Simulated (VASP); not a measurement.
# TaTi3 (P-6m2) in VASP: reference runs

Reference runs on TaTi3: the cell as given.

Program: VASP 6.6.1. These are calculated values, not measurements. Logs are shortened: lines on timing, memory, paths and dates and some standing lists are left out, and cuts for length are marked.

### 1 Starting point

It takes space group P-6m2 (No. 187, hexagonal). The conventional cell has a = 3.051 Å, b = 3.051 Å, c = 9.700 Å, α = 90.00°, β = 90.00°, γ = 120.00°. Ti (site symmetry -6m2) is surrounded by 12 Ti at 2.90 to 3.05 Å. Ti (site symmetry 3m) has 9 Ti at 2.90 to 3.05 Å and 3 Ta at 3.09 Å as nearest neighbours. Around Ta (site symmetry -6m2) lie 6 Ta at 3.05 Å and 6 Ti at 3.09 Å.

The cell was built by a generator and needn't be a form met in nature.

### 2 Single point, PBE

The input, INCAR:

```
SYSTEM = TaTi3
ALGO = Normal
EDIFF = 1E-7
ENCUT = 520
GGA = PE
ISIF = 2
ISMEAR = -1
LASPH = .True.
LCHARG = .True.
LELF = .True.
LREAL = .False.
LVHAR = .True.
LWAVE = .False.
NBANDS = 32
NELM = 80
PREC = Accurate
SIGMA = 0.05
```

The input, KPOINTS:

```
k-points
0
Gamma
  10 10 3
  0 0 0
```

The input, POSCAR:

```
TaTi3
1.0
    3.0506422400      0.0000000000      0.0000000000
   -1.5253211200      2.6419336700      0.0000000000
    0.0000000000      0.0000000000      9.6999563200
Ti Ta
3 1
Direct
    0.0000000000      0.0000000000      0.5000000000
    0.6666666700      0.3333333300      0.2620335200
    0.6666666700      0.3333333300      0.7379664800
    0.0000000000      0.0000000000      0.0000000000
```

Potentials or basis: VASP PAW PBE potentials, release 64 (Ti_sv, Ta_pv).

On the command line:

```console
$ cat potpaw_PBE.64/Ti_sv/POTCAR potpaw_PBE.64/Ta_pv/POTCAR > POTCAR
$ mpirun -np 1 vasp_std > vasp.out
```

OUTCAR:

```text
SYSTEM = TaTi3
   EDIFF = 1E-7
   ENCUT = 520
   GGA = PE
   ISIF = 2
   ISMEAR = -1
   LASPH = .True.
   LREAL = .False.
   NELM = 80
   PREC = Accurate

 ion  position               nearest neighbor table
   1  0.000  0.000  0.500-   2 2.90   3 2.90   2 2.90   3 2.90   2 2.90   3 2.90
   2  0.667  0.333  0.262-   1 2.90   1 2.90   1 2.90   4 3.09   4 3.09   4 3.09
   3  0.667  0.333  0.738-   1 2.90   1 2.90   1 2.90   4 3.09   4 3.09   4 3.09
   4  0.000  0.000  0.000-   2 3.09   3 3.09   2 3.09   3 3.09   2 3.09   3 3.09

  LATTYP: Found a hexagonal cell.
 ALAT       =     3.0506422400
 C/A-ratio  =     3.1796440083

  Lattice vectors:

 A1 = (   3.0506422400,   0.0000000000,   0.0000000000)
 A2 = (  -1.5253211200,   2.6419336700,   0.0000000000)
 A3 = (   0.0000000000,   0.0000000000,   9.6999563200)

Analysis of symmetry for initial positions (statically):
=====================================================================
 Subroutine PRICEL returns:
 Original cell was already a primitive cell.

 Routine SETGRP: Setting up the symmetry group for a
 hexagonal supercell.

 Subroutine GETGRP returns: Found 12 space group operations
 (whereof 12 operations were pure point group operations)
 out of a pool of 24 trial point group operations.

The static configuration has the point symmetry D_3h.

Analysis of symmetry for dynamics (positions and initial velocities):
=====================================================================
 Subroutine PRICEL returns:
 Original cell was already a primitive cell.

 Routine SETGRP: Setting up the symmetry group for a
 hexagonal supercell.

 Subroutine GETGRP returns: Found 12 space group operations
 (whereof 12 operations were pure point group operations)
 out of a pool of 24 trial point group operations.

The dynamic configuration has the point symmetry D_3h.

 Subroutine INISYM returns: Found 12 space group operations
 (whereof 12 operations are pure point group operations),
 and found     1 'primitive' translations

----------------------------------------------------------------------------------------

                                     Primitive cell

  volume of cell :      78.1777

  direct lattice vectors                    reciprocal lattice vectors
[... 82 lines left out ...]
   PREC   = accura    normal or accurate (medium, high low for compatibility)
   ISTART =      0    job   : 0-new  1-cont  2-samecut
   ICHARG =      2    charge: 1-file 2-atom 10-const
   ISPIN  =      1    spin polarized calculation?
   LNONCOLLINEAR =      F non collinear calculations
   LSORBIT =      F    spin-orbit coupling
   LASPH  =      T    aspherical Exc in radial PAW
   ENCUT  =  520.0 eV  38.22 Ry    6.18 a.u.   5.67  5.67 18.04*2*pi/ulx,y,z
   NELM   =     80;   NELMIN=  2; NELMDL= -5     # of ELM steps
   EDIFF  = 0.1E-06   stopping-criterion for ELM
   LREAL  =      F    real-space projection
   EDIFFG = 0.1E-05   stopping-criterion for IOM
   NSW    =      0    number of steps for IOM
   IBRION =     -1    ionic relax: 0-MD 1-quasi-New 2-CG
   NFREE  =      0    steps in history (QN), initial steepest desc. (CG)
   ISIF   =      2    stress and relaxation
   ISYM   =      2    0-nonsym 1-usesym 2-fastsym
   POTIM  = 0.5000    time-step for ionic-motion
   TEBEG  =    0.0;   TEEND  =   0.0 temperature during run
   PSTRESS=    0.0 pullay stress
   NELECT =      47.0000    total number of electrons
   NUPDOWN=      -1.0000    fix difference up-down
   EMIN   =  10.00;   EMAX   =-10.00  energy-range for DOS
   EFERMI =   0.00;   METHOD = LEGACY
   ISMEAR =    -1;   SIGMA  =   0.05  broadening in eV -4-tet -1-fermi 0-gaus
   EFERMI_NEDOS =   21; number of points for ismear=-14 and -15
   IALGO  =     38    algorithm
   IMIX   =      4    mixing-type and parameters
     AMIX     =   0.40;   BMIX     =  1.00
     AMIX_MAG =   1.60;   BMIX_MAG =  1.00
  volume/ion in A,a.u.               =      19.54       131.89
  Fermi-wavevector in a.u.,A,eV,Ry     =   1.381698  2.611031 25.974738  1.909089
  Thomas-Fermi vector in A             =   2.506458
   LORBIT       =      0    0 simple, 1 ext, 2 COOP (PROOUT), +10 PAW based schemes
   GGA     = PE    functional components
   LHFCALC =     F    Hartree Fock is set to
   AEXX    =    0.0000 exact exchange contribution
   IVDW    =     0    specifies the selected vdW correction
   LEPSILON=     F    determine dielectric tensor
   LRPA    =     F    only Hartree local field effects (RPA)
 non-spin polarized calculation
  energy-cutoff  :      520.00
  volume of cell :       78.18
 maximum number of plane-waves:      2125
 NGX is ok and might be reduce to    24
   NGX = 11   NGY = 11   NGZ = 37

 number of electron      46.9999996 magnetization

 Free energy of the ion-electron system (eV)
  ---------------------------------------------------
  ext. energy  EPLUGINS =         0.00000000
  ---------------------------------------------------
  free energy    TOTEN  =       -34.72079139 eV

  energy without entropy =      -34.66345919  energy(sigma->0) =      -34.69212529

 E-fermi :   6.7021     XC(G=0): -11.2758

 val. band max:        6.6955046911   @ k =   0.4000   0.2000   0.3333
 cond. band min:       6.7052467202   @ k =   0.3000   0.3000   0.0000
 fundamental gap:      0.0097420291
 Fermi energy:         6.7020850222

 k-point     1 :       0.0000    0.0000    0.0000
  band No.  band energies     occupation
      1     -50.3541      2.00000
      2     -50.3402      2.00000
      3     -50.2100      2.00000
      4     -27.8016      2.00000
      5     -27.3895      2.00000
      6     -27.3895      2.00000
[... 829 lines left out ...]
     31       9.5002      0.00000
     32       9.6200      0.00000

 [... further k-points ...]
[... 5 lines left out ...]
  --------------------------------------------------------------------------------------
  -------------------------------------------------------------------------------------
  Total       -5.8784191     -5.8784190     -4.2645560      0.0000000      0.0000000      0.0000000
  in kB     -120.4725656   -120.4725649    -87.3979885      0.0000000      0.0000000      0.0000000
  external PRESSURE =    -109.4477063 kB  Pullay stress =       0.0000000 kB

 VOLUME and BASIS-vectors are now :
 -----------------------------------------------------------------------------
  energy-cutoff  :      520.00
  volume of cell :       78.18
      direct lattice vectors                 reciprocal lattice vectors
     3.050642240  0.000000000  0.000000000     0.327799827  0.189255319  0.000000000
    -1.525321120  2.641933670  0.000000000     0.000000000  0.378510638  0.000000000
     0.000000000  0.000000000  9.699956320     0.000000000  0.000000000  0.103093248

 POSITION                                       TOTAL-FORCE (eV/Angst)
 -----------------------------------------------------------------------------------
      0.00000      0.00000      4.84998         0.000000      0.000000     -0.000000
      1.52532      0.88064      2.54171        -0.000000      0.000000     -0.435816
      1.52532      0.88064      7.15824        -0.000000      0.000000      0.435816
      0.00000      0.00000      0.00000         0.000000      0.000000     -0.000000
 -----------------------------------------------------------------------------------
    total drift:                               -0.000059      0.000034      0.000000

  FREE ENERGIE OF THE ION-ELECTRON SYSTEM (eV)
  ---------------------------------------------------
  free  energy   TOTEN  =       -34.7207913914 eV

  energy  without entropy=      -34.6634591874  energy(sigma->0) =      -34.69212529
```

OSZICAR:

```text
N       E                     dE             d eps       ncg     rms          rms(c)
DAV:   1     0.582891179726E+03    0.58289E+03   -0.24002E+04  1808   0.171E+03
[... 12 lines left out ...]
DAV:  14    -0.347208051156E+02    0.21459E-04   -0.89774E-04  2704   0.257E-01    0.302E-02
DAV:  15    -0.347207947685E+02    0.10347E-04   -0.10094E-04  2440   0.103E-01    0.130E-02
DAV:  16    -0.347207913982E+02    0.33703E-05   -0.10886E-05  2664   0.297E-02    0.446E-03
DAV:  17    -0.347207910895E+02    0.30874E-06   -0.12376E-06  2568   0.980E-03    0.818E-04
DAV:  18    -0.347207912513E+02   -0.16185E-06   -0.20077E-07  1888   0.348E-03    0.591E-04
DAV:  19    -0.347207913626E+02   -0.11126E-06   -0.19470E-08  1408   0.118E-03    0.221E-04
DAV:  20    -0.347207913914E+02   -0.28830E-07   -0.89814E-09  1400   0.790E-04
   1 F= -.34720791E+02 E0= -.34692125E+02  d E =-.573322E-01
```

It took 98 s on 1 thread of Intel Xeon Platinum 8488C (Sapphire Rapids), shared host; peak memory 0.22 GiB.

What came out:

```yaml
Free_energy: -34.7208 eV
Pressure: -10.9 GPa
Largest_force: 0.436 eV/Å
Band_gap_on_the_k_mesh: none (metal or under the smearing width)
```

Forces on the atoms (eV/Å):
```
Ti   0.000  0.000  0.000
Ti   0.000  0.000 -0.436
Ti   0.000  0.000  0.436
Ta   0.000  0.000  0.000
```

Stress tensor (GPa, compression positive):
```
-12.05   0.00   0.00
  0.00 -12.05   0.00
  0.00   0.00  -8.74
```

Spin-orbit coupling is left out, which matters for the levels of Ta.
